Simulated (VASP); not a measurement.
# Band-edge properties of GaN, part 3 of 3

Wanted: where the band edges of GaN lie, how heavy the carriers are and how strain moves the gap. The start is a computed cell from the Materials Project.

VASP 6.6.1, plane waves and PAW; the level of theory is named at each step.

So far, least gap on mesh and path (eV): step 3 (bands on a dense mesh) 1.68; step 10 (bands of the strained cell, strain hydrostatic -0.5 %) 1.78; step 12 (bands of the strained cell, strain hydrostatic 0.5 %) 1.59; step 14 (bands of the strained cell, strain along x -0.5 %) 1.70; step 16 (bands of the strained cell, strain along x 0.5 %) 1.64.

### Step 18. Orbitals for bands with HSE06

This step: PBE; plane waves and PAW (Ga_d, N) (VASP 6.6.1).

The hybrid starts from PBE orbitals, which saves many expensive cycles.

File INCAR:

```
SYSTEM = GaN
PREC = Accurate
ENCUT = 520
EDIFF = 1E-05
NELM = 100
ISMEAR = 0
SIGMA = 0.02
LREAL = .FALSE.
ALGO = Normal
GGA = PE
NBANDS = 15
LORBIT = 11
LWAVE = .TRUE.
LCHARG = .FALSE.
KPAR = 4
```

File POSCAR:

```
GaN
1.0
    0.0000000000      2.2535010000      2.2535010000
    2.2535010000      0.0000000000      2.2535010000
    2.2535010000      2.2535010000      0.0000000000
Ga N
1 1
Direct
    0.0000000000      0.0000000000      0.0000000000
    0.2500000000      0.2500000000      0.2500000000
```

File KPOINTS:

```
Automatic mesh
0
Gamma
6 6 6
0 0 0
```

PAW data sets: Ga_d and N (PBE family, release 64).

Command:

```sh
mpirun -np 4 vasp_std
```

Run time: 3.6 s. Hardware: 4 MPI ranks of AMD EPYC 7R43, shared host; peak memory 0.4 GiB; 12 s of CPU time.

A gap read on the k-mesh alone can miss the band edges.

This step gave:

```yaml
bands: 15
irreducible_k_points: 16
symmetry_operations: 24
free_energy_toten: -12.14 eV
fermi_energy: 5.488 eV
pressure: 4.847 GPa
gap_on_the_k_mesh: 1.721 eV
least_direct_gap_on_the_k_mesh: 1.721 eV
```

At this level the gap is 1.72 eV on the k-mesh of the self-consistent run, which can miss the band edges.

### Step 19. Bands with HSE06

This step: HSE06; plane waves and PAW (Ga_d, N) (VASP 6.6.1).

A quarter of screened exact exchange corrects much of the semilocal gap error; its cost forces a coarser mesh.

File INCAR:

```
SYSTEM = GaN
PREC = Accurate
ENCUT = 520
EDIFF = 1E-06
NELM = 100
ISMEAR = 0
SIGMA = 0.02
LREAL = .FALSE.
ALGO = Normal
LHFCALC = .TRUE.
AEXX = 0.25
GGA = PE
HFSCREEN = 0.2
LASPH = .TRUE.
NBANDS = 15
PRECFOCK = Fast
LORBIT = 11
LWAVE = .FALSE.
LCHARG = .FALSE.
KPAR = 4
ISIF = 2
```

POSCAR is that of step 18.

KPOINTS is that of step 18.

File KPOINTS_OPT:

```
Line mode
8
Line-mode
Reciprocal
  0.00000000   0.00000000   0.00000000 GAMMA
  0.50000000   0.00000000   0.50000000 X

  0.50000000   0.00000000   0.50000000 X
  0.50000000   0.25000000   0.75000000 W

  0.50000000   0.25000000   0.75000000 W
  0.37500000   0.37500000   0.75000000 K

  0.37500000   0.37500000   0.75000000 K
  0.00000000   0.00000000   0.00000000 GAMMA

  0.00000000   0.00000000   0.00000000 GAMMA
  0.50000000   0.50000000   0.50000000 L

  0.50000000   0.50000000   0.50000000 L
  0.62500000   0.25000000   0.62500000 U

  0.62500000   0.25000000   0.62500000 U
  0.50000000   0.25000000   0.75000000 W

  0.50000000   0.25000000   0.75000000 W
  0.50000000   0.50000000   0.50000000 L

  0.50000000   0.50000000   0.50000000 L
  0.37500000   0.37500000   0.75000000 K

  0.62500000   0.25000000   0.62500000 U
  0.50000000   0.00000000   0.50000000 X
```

The WAVECAR or CHGCAR of an earlier step is read.

Command:

```sh
mpirun -np 4 vasp_std
```

It took 17 min on 4 MPI ranks; peak memory 0.9 GiB.

This step gave:

```yaml
scf_cycles: 10
free_energy_toten: -14.77 eV
fermi_energy: 4.592 eV
pressure: -1.289 GPa
least_gap_on_mesh_and_path: 2.996 eV
least_direct_gap_on_mesh_and_path: 2.996 eV
```

Electronic bands along the path, in eV, zero at the valence-band top; v1 is the highest filled band, c1 the lowest empty one:

| point | v3 | v2 | v1 | c1 | c2 |
| --- | --- | --- | --- | --- | --- |
| Γ | 0.00 | 0.00 | 0.00 | 3.00 | 11.94 |
| 0.43 of the way | -3.04 | -1.28 | -1.28 | 5.75 | 9.38 |
| X | -6.57 | -2.91 | -2.91 | 4.47 | 8.17 |
| 0.43 of the way | -6.40 | -3.32 | -3.31 | 5.46 | 8.90 |
| W | -6.04 | -4.02 | -3.86 | 7.54 | 10.32 |
| 0.43 of the way | -6.13 | -4.36 | -3.13 | 7.06 | 9.93 |
| K | -6.24 | -4.58 | -2.34 | 6.24 | 9.62 |
| 0.43 of the way | -5.09 | -2.81 | -0.78 | 7.35 | 9.69 |
| Γ | 0.00 | 0.00 | 0.00 | 3.00 | 11.94 |
| 0.43 of the way | -3.38 | -0.44 | -0.44 | 5.17 | 10.58 |
| L | -7.55 | -1.04 | -1.04 | 6.10 | 10.44 |
| 0.43 of the way | -7.15 | -2.52 | -1.44 | 7.37 | 9.05 |
| U | -6.24 | -4.58 | -2.34 | 6.24 | 9.62 |
| 0.57 of the way | -6.13 | -4.36 | -3.13 | 7.06 | 9.93 |
| W | -6.04 | -4.02 | -3.86 | 7.54 | 10.32 |
| 0.43 of the way | -6.67 | -3.58 | -2.16 | 8.11 | 8.72 |
| L | -7.55 | -1.04 | -1.04 | 6.10 | 10.44 |
| 0.43 of the way | -7.15 | -2.52 | -1.44 | 7.37 | 9.05 |
| K | -6.24 | -4.58 | -2.34 | 6.24 | 9.62 |
| jump to U | -6.24 | -4.58 | -2.34 | 6.24 | 9.62 |
| 0.43 of the way | -6.42 | -3.75 | -2.71 | 5.25 | 8.84 |
| X | -6.57 | -2.91 | -2.91 | 4.47 | 8.17 |

Of the projections kept (Ga, N), the largest for each band there; the rest of the weight can lie on other orbitals:

| point | v3 | v2 | v1 | c1 | c2 |
| --- | --- | --- | --- | --- | --- |
| Γ | N 0.77 | N 0.77 | N 0.77 | N 0.57 | Ga 0.99 |
| X | Ga 0.60 | N 0.66 | N 0.66 | Ga 0.83 | Ga 0.87 |
| W | Ga 0.59 | N 0.61 | N 0.59 | N 0.52 | Ga 0.54 |
| K | Ga 0.59 | N 0.58 | N 0.67 | Ga 0.76 | Ga 0.55 |
| Γ | N 0.77 | N 0.77 | N 0.77 | N 0.57 | Ga 0.99 |
| L | Ga 0.57 | N 0.72 | N 0.72 | Ga 0.71 | N 0.76 |

At this level the gap is 3.00 eV.

On this path the gap is direct, 3.00 eV, with the valence top at Γ and the conduction bottom at Γ.

### Step 20. Summary of results

```
gap, PBEsol                                                            : 1.68 eV
gap with spin-orbit coupling                                           : 1.68 eV
gap, HSE06 without spin-orbit coupling                                 : 3.00 eV
electron masses, over edge bands and x, y, z, with spin-orbit coupling : 0.15 to 0.15 electron masses
hole masses, over edge bands and x, y, z, with spin-orbit coupling     : 0.21 to 0.88 electron masses
mean electronic dielectric constant                                    : 5.97
```

What this shows: In this F-43m structure, which need not be the stable phase, the PBEsol gap is 1.68 eV and direct. Spin-orbit coupling changes the gap by -0.01 eV. HSE06, on a coarser mesh, gives 3.00 eV, 1.31 eV more. The two step lengths give masses within 62 % of each other, so some bands are far from parabolic or cross near the edge, and a single mass describes them poorly. The strain series leaves spin-orbit coupling out, which changes how the degenerate top splits under uniaxial strain, so those slopes would differ with it. Stretching all axes by 0.5 % moves the gap by -96 meV. Where a small direct gap sets a mass, a semilocal functional that makes the gap too small makes the mass too light; phonons, excitons and temperature are left out.

[Lines on the potential files, build, host, timing and source positions are cut from VASP's logs without a mark.]

[Logs are printed without paths, hosts, clocks, repeated set-up lines and the standing remarks that a program may print on its own settings, such as how far it seeks lower states.]

[Hosts, paths, dates, database ids (printed as entryN), source tags and the programs' standing remarks are cut or masked in the printed files.]

[In band tables of VASP the shares of atoms and orbitals are scaled to a sum of 1 inside the atoms' spheres.]
